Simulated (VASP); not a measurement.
# TlPd3 (I4/mmm) in VASP: further runs, part 2 of 2

VASP 6.6.1. Earlier steps stand in the parts before.

## 4. Single point, PBEsol (16.58 Å³/atom)

This run uses another cell than the first one, of 16.58 Å³/atom.

INCAR reads:

```
SYSTEM = TlPd3
  PREC = Accurate
  ENCUT = 500
  EDIFF = 1E-6
  ISMEAR = 0
  SIGMA = 0.1
  LREAL = .False.
  LASPH = .True.
  NELM = 120
  ALGO = Normal
  ISIF = 2
  LWAVE = .False.
  LCHARG = .False.
  GGA = PS
  NBANDS = 30
  GGA_COMPAT = .False.
```

KPOINTS reads:

```
regular mesh
0
Gamma
  14 14 14
  0 0 0
```

POSCAR reads:

```
TlPd3
1.0
   -2.0854191461      2.0854191461      3.8122500149
    2.0854191461     -2.0854191461      3.8122500149
    2.0854191461      2.0854191461     -3.8122500149
Tl Pd
1 3
Direct
    0.0000000000      0.0000000000      0.0000000000
    0.7500000000      0.2500000000      0.5000000000
    0.2500000000      0.7500000000      0.5000000000
    0.5000000000      0.5000000000      0.0000000000
```

Potentials or basis: VASP PAW PBE potentials, release 64 (Tl_d, Pd).

Started as:

```console
> cat potpaw_PBE.64/Tl_d/POTCAR potpaw_PBE.64/Pd/POTCAR > POTCAR
> mpirun -np 1 vasp_std > vasp.out
```

OUTCAR:

```text
SYSTEM = TlPd3
   PREC = Accurate
   ENCUT = 500
   EDIFF = 1E-6
   ISMEAR = 0
   LREAL = .False.
   LASPH = .True.
   NELM = 120
   ISIF = 2
   GGA = PS

 ion  position               nearest neighbor table
   1  0.000  0.000  0.000-   2 2.83   3 2.83   2 2.83   3 2.83   2 2.83   3 2.83   2 2.83   3 2.83
                             4 2.95   4 2.95   4 2.95   4 2.95
   2  0.750  0.250  0.500-   1 2.83   4 2.83   1 2.83   4 2.83   4 2.83   1 2.83   4 2.83   1 2.83
                             3 2.95   3 2.95   3 2.95   3 2.95
   3  0.250  0.750  0.500-   1 2.83   4 2.83   1 2.83   4 2.83   1 2.83   4 2.83   1 2.83   4 2.83
                             2 2.95   2 2.95   2 2.95   2 2.95
   4  0.500  0.500  0.000-   2 2.83   3 2.83   2 2.83   3 2.83   3 2.83   2 2.83   3 2.83   2 2.83
                             1 2.95   1 2.95   1 2.95   1 2.95

  LATTYP: Found a body centered tetragonal cell.
 ALAT       =     4.1708382922
 C/A-ratio  =     1.8280497818

  Lattice vectors:

 A1 = (  -2.0854191461,   2.0854191461,   3.8122500149)
 A2 = (   2.0854191461,  -2.0854191461,   3.8122500149)
 A3 = (   2.0854191461,   2.0854191461,  -3.8122500149)

Analysis of symmetry for initial positions (statically):
=====================================================================
 Subroutine PRICEL returns:
 Original cell was already a primitive cell.

 Routine SETGRP: Setting up the symmetry group for a
 body centered tetragonal supercell.

 Subroutine GETGRP returns: Found 16 space group operations
 (whereof 16 operations were pure point group operations)
 out of a pool of 16 trial point group operations.

The static configuration has the point symmetry D_4h.

Analysis of symmetry for dynamics (positions and initial velocities):
=====================================================================
 Subroutine PRICEL returns:
 Original cell was already a primitive cell.

 Routine SETGRP: Setting up the symmetry group for a
 body centered tetragonal supercell.

 Subroutine GETGRP returns: Found 16 space group operations
 (whereof 16 operations were pure point group operations)
 out of a pool of 16 trial point group operations.

The dynamic configuration has the point symmetry D_4h.

 Subroutine INISYM returns: Found 16 space group operations
 (whereof 16 operations are pure point group operations),
 and found     1 'primitive' translations

----------------------------------------------------------------------------------------

                                     Primitive cell

  volume of cell :      66.3175

  direct lattice vectors                    reciprocal lattice vectors
    -2.085419146  2.085419146  3.812250015     0.000000000  0.239759955  0.131156141
     2.085419146 -2.085419146  3.812250015     0.239759955  0.000000000  0.131156141
     2.085419146  2.085419146 -3.812250015     0.239759955  0.239759955  0.000000000

  length of vectors
     4.819875123  4.819875123  4.819875123     0.273288802  0.273288802  0.339071780

  position of ions in fractional coordinates (direct lattice)
     0.000000000  0.000000000  0.000000000
     0.750000000  0.250000000  0.500000000
     0.250000000  0.750000000  0.500000000
     0.500000000  0.500000000  0.000000000

  ion indices of the primitive-cell ions
   primitive index   ion index
                 1           1
                 2           2
                 3           3
                 4           4

----------------------------------------------------------------------------------------

 KPOINTS: regular mesh

Automatic generation of k-mesh.
 Grid dimensions read from file:
 generate k-points for:   14   14   14

 Generating k-lattice:

  Cartesian coordinates                     Fractional coordinates (reciprocal lattice)
     0.000000000  0.017125711  0.009368296     0.071428571  0.000000000 -0.000000000
     0.017125711  0.000000000  0.009368296     0.000000000  0.071428571 -0.000000000
     0.017125711  0.017125711  0.000000000     0.000000000  0.000000000  0.071428571

  Length of vectors
     0.019520629  0.019520629  0.024219413

  Shift w.r.t. Gamma in fractional coordinates (k-lattice)
     0.000000000  0.000000000  0.000000000

 Subroutine IBZKPT returns following result:
 ===========================================

 Found    244 irreducible k-points:

 Following reciprocal coordinates:
            Coordinates               Weight
  0.000000  0.000000  0.000000      1.000000
  0.071429  0.000000  0.000000      8.000000
  0.142857 -0.000000  0.000000      8.000000
  0.214286 -0.000000  0.000000      8.000000
  0.285714 -0.000000  0.000000      8.000000
  0.357143 -0.000000  0.000000      8.000000
[... 16 lines left out ...]
  0.214286  0.142857  0.000000     16.000000
  0.285714  0.142857  0.000000     16.000000
 [... further k-points ...]
   k-points           NKPTS =    244   k-points in BZ     NKDIM =    244   number of bands    NBANDS=     30
   number of dos      NEDOS =    301   number of ions     NIONS =      4
   total plane-waves  NPLWV =  46656
   dimension x,y,z NGX =    36 NGY =   36 NGZ =   36
   dimension x,y,z NGXF=    72 NGYF=   72 NGZF=   72
   ions per type =               1   3
   NGX,Y,Z   is equivalent  to a cutoff of  12.42, 12.42, 12.42 a.u.
   NGXF,Y,Z  is equivalent  to a cutoff of  24.83, 24.83, 24.83 a.u.
 SYSTEM =  TlPd3
   PREC   = accura    normal or accurate (medium, high low for compatibility)
   ISTART =      0    job   : 0-new  1-cont  2-samecut
   ICHARG =      2    charge: 1-file 2-atom 10-const
   ISPIN  =      1    spin polarized calculation?
   LNONCOLLINEAR =      F non collinear calculations
   LSORBIT =      F    spin-orbit coupling
   LASPH  =      T    aspherical Exc in radial PAW
   ENCUT  =  500.0 eV  36.75 Ry    6.06 a.u.   8.79  8.79  8.79*2*pi/ulx,y,z
   NELM   =    120;   NELMIN=  2; NELMDL= -5     # of ELM steps
   EDIFF  = 0.1E-05   stopping-criterion for ELM
   LREAL  =      F    real-space projection
[... 7 lines left out ...]
   TEBEG  =    0.0;   TEEND  =   0.0 temperature during run
   PSTRESS=    0.0 pullay stress
   NELECT =      43.0000    total number of electrons
   NUPDOWN=      -1.0000    fix difference up-down
   EMIN   =  10.00;   EMAX   =-10.00  energy-range for DOS
   EFERMI =   0.00;   METHOD = LEGACY
   ISMEAR =     0;   SIGMA  =   0.10  broadening in eV -4-tet -1-fermi 0-gaus
   EFERMI_NEDOS =   21; number of points for ismear=-14 and -15
   IALGO  =     38    algorithm
   IMIX   =      4    mixing-type and parameters
     AMIX     =   0.40;   BMIX     =  1.00
     AMIX_MAG =   1.60;   BMIX_MAG =  1.00
  volume/ion in A,a.u.               =      16.58       111.88
  Fermi-wavevector in a.u.,A,eV,Ry     =   1.416951  2.677650 27.317115  2.007751
  Thomas-Fermi vector in A             =   2.538232
   LORBIT       =      0    0 simple, 1 ext, 2 COOP (PROOUT), +10 PAW based schemes
   GGA     = PS    functional components
   LHFCALC =     F    Hartree Fock is set to
   AEXX    =    0.0000 exact exchange contribution
   IVDW    =     0    specifies the selected vdW correction
   LEPSILON=     F    determine dielectric tensor
   LRPA    =     F    only Hartree local field effects (RPA)
 non-spin polarized calculation
 Gauss-broadening in eV      SIGMA  =   0.10
  energy-cutoff  :      500.00
  volume of cell :       66.32
 maximum number of plane-waves:      1700
   NGX = 17   NGY = 17   NGZ = 17

 number of electron      43.0000004 magnetization

 Free energy of the ion-electron system (eV)
  ---------------------------------------------------
  ext. energy  EPLUGINS =         0.00000000
  ---------------------------------------------------
  free energy    TOTEN  =       -21.39347216 eV

  energy without entropy =      -21.38534430  energy(sigma->0) =      -21.38940823

 E-fermi :   9.3228     XC(G=0): -12.8359

 val. band max:        9.3222015461   @ k =   0.5000   0.4286   0.0000
 cond. band min:       9.3273817725   @ k =  -0.2143   0.3571   0.2143
 fundamental gap:      0.0051802264
 Fermi energy:         9.3228394664

 k-point     1 :       0.0000    0.0000    0.0000
  band No.  band energies     occupation
      1      -1.9653      2.00000
      2      -1.9317      2.00000
      3      -1.9172      2.00000
      4      -1.9139      2.00000
      5      -1.9139      2.00000
      6       0.0327      2.00000
[... 781 lines left out ...]
     29      20.3306      0.00000
     30      20.6472      0.00000

 [... further k-points ...]

------------------------ aborting loop because EDIFF is reached ----------------------------------------

  FORCE on cell =-STRESS in cart. coord.  units (eV):
  Direction    XX          YY          ZZ          XY          YZ          ZX
  --------------------------------------------------------------------------------------
  -------------------------------------------------------------------------------------
  Total       -1.8391693     -1.8391693     -1.8817277      0.0000000     -0.0000000      0.0000000
  in kB      -44.4328541    -44.4328541    -45.4610321      0.0000000     -0.0000000      0.0000000
  external PRESSURE =     -44.7755801 kB  Pullay stress =       0.0000000 kB

 VOLUME and BASIS-vectors are now :
 -----------------------------------------------------------------------------
  energy-cutoff  :      500.00
  volume of cell :       66.32
      direct lattice vectors                 reciprocal lattice vectors
    -2.085419146  2.085419146  3.812250015     0.000000000  0.239759955  0.131156141
     2.085419146 -2.085419146  3.812250015     0.239759955  0.000000000  0.131156141
     2.085419146  2.085419146 -3.812250015     0.239759955  0.239759955  0.000000000

 POSITION                                       TOTAL-FORCE (eV/Angst)
 -----------------------------------------------------------------------------------
      0.00000      0.00000      0.00000         0.000000      0.000000      0.000000
     -0.00000      2.08542      1.90613        -0.000000      0.000000      0.000000
      2.08542     -0.00000      1.90613         0.000000     -0.000000     -0.000000
      0.00000      0.00000      3.81225         0.000000      0.000000      0.000000
 -----------------------------------------------------------------------------------
    total drift:                               -0.000000      0.000000      0.000000

  FREE ENERGIE OF THE ION-ELECTRON SYSTEM (eV)
  ---------------------------------------------------
  free  energy   TOTEN  =       -21.3934721575 eV

  energy  without entropy=      -21.3853443003  energy(sigma->0) =      -21.38940823
```

OSZICAR:

```text
N       E                     dE             d eps       ncg     rms          rms(c)
DAV:   1     0.269988204996E+03    0.26999E+03   -0.21473E+04 14656   0.134E+03
DAV:   2    -0.148966935243E+02   -0.28488E+03   -0.27168E+03 15564   0.327E+02
DAV:   3    -0.221023824905E+02   -0.72057E+01   -0.71426E+01 16920   0.546E+01
DAV:   4    -0.221535897070E+02   -0.51207E-01   -0.51198E-01 16122   0.457E+00
DAV:   5    -0.221543721292E+02   -0.78242E-03   -0.78241E-03 16926   0.620E-01    0.143E+01
DAV:   6    -0.214932716089E+02    0.66110E+00   -0.19181E+00 15972   0.102E+01    0.730E+00
DAV:   7    -0.214173699446E+02    0.75902E-01   -0.24419E-01 15870   0.482E+00    0.449E+00
DAV:   8    -0.214072344657E+02    0.10135E-01   -0.15946E-01 16248   0.426E+00    0.170E+00
DAV:   9    -0.213948977194E+02    0.12337E-01   -0.67071E-02 15822   0.266E+00    0.395E-01
DAV:  10    -0.213934824420E+02    0.14153E-02   -0.52572E-03 15828   0.702E-01    0.524E-02
DAV:  11    -0.213934792900E+02    0.31520E-05   -0.32321E-04 16806   0.136E-01    0.244E-02
DAV:  12    -0.213934718877E+02    0.74022E-05   -0.39174E-05 16398   0.599E-02    0.471E-03
DAV:  13    -0.213934721575E+02   -0.26980E-06   -0.11705E-06  9426   0.103E-02
   1 F= -.21393472E+02 E0= -.21389408E+02  d E =-.812786E-02
```

stdout:

```text
POSCAR found type information on POSCAR TlPd
 POSCAR found :  2 types and       4 ions
 scaLAPACK will be used
 -----------------------------------------------------------------------------
|                                                                             |
|                                                                             |
|     You enforced a specific xc type in the INCAR file but a different       |
|     I HOPE YOU KNOW WHAT YOU ARE DOING!                                     |
|                                                                             |
 -----------------------------------------------------------------------------

 LDA part: xc-table for (Slater+PW92), standard interpolation
 POSCAR, INCAR and KPOINTS ok, starting setup
 FFT: planning ... GRIDC
 FFT: planning ... GRID_SOFT
 FFT: planning ... GRID
 WAVECAR not read
 entering main loop
```

Wall time 3 min (1 thread of Intel Xeon 6975P-C (Granite Rapids), shared host); peak memory 0.5 GiB.

Results:

```yaml
Free_energy: -21.3935 eV
Pressure: -4.5 GPa
Band_gap_on_the_k_mesh: zero (an odd number of electrons rules out a gap without spin polarisation)
```

Stress tensor (GPa, compression positive):
```
-4.44  0.00  0.00
 0.00 -4.44  0.00
 0.00  0.00 -4.55
```

Caveat: the cell stands under tension; the PAW data sets were made with another functional, which shifts forces and pressure a little; spin-orbit coupling is left out, which moves the levels of the heavy elements.

## 5. Overview

| cell | gap on the mesh (eV) | pressure (GPa) |
| --- | --- | --- |
| a = 4.679 Å, angles 128.8, 128.8, 75.3°, 4 atoms | none | 12.2 |
| a = 4.724 Å, angles 128.7, 128.7, 75.5°, 4 atoms | none | 5.5 |
| a = 4.820 Å, angles 128.7, 128.7, 75.5°, 4 atoms | none | -4.5 |

Alike in all rows: task single point; level PBEsol; potentials or basis VASP PAW PBE potentials, release 64 (Tl_d, Pd); no spin polarisation; k mesh 14 × 14 × 14; cutoff (eV) 500; smearing gaussian 0.1 eV.

Caveats: the PAW data sets were made with another functional, which shifts forces and pressure a little; spin-orbit coupling is left out, which moves the levels of the heavy elements; the cell stands under pressure (at least some runs); the cell stands under tension (at least some runs).

Absolute energies hang on the potentials; compare differences alone.
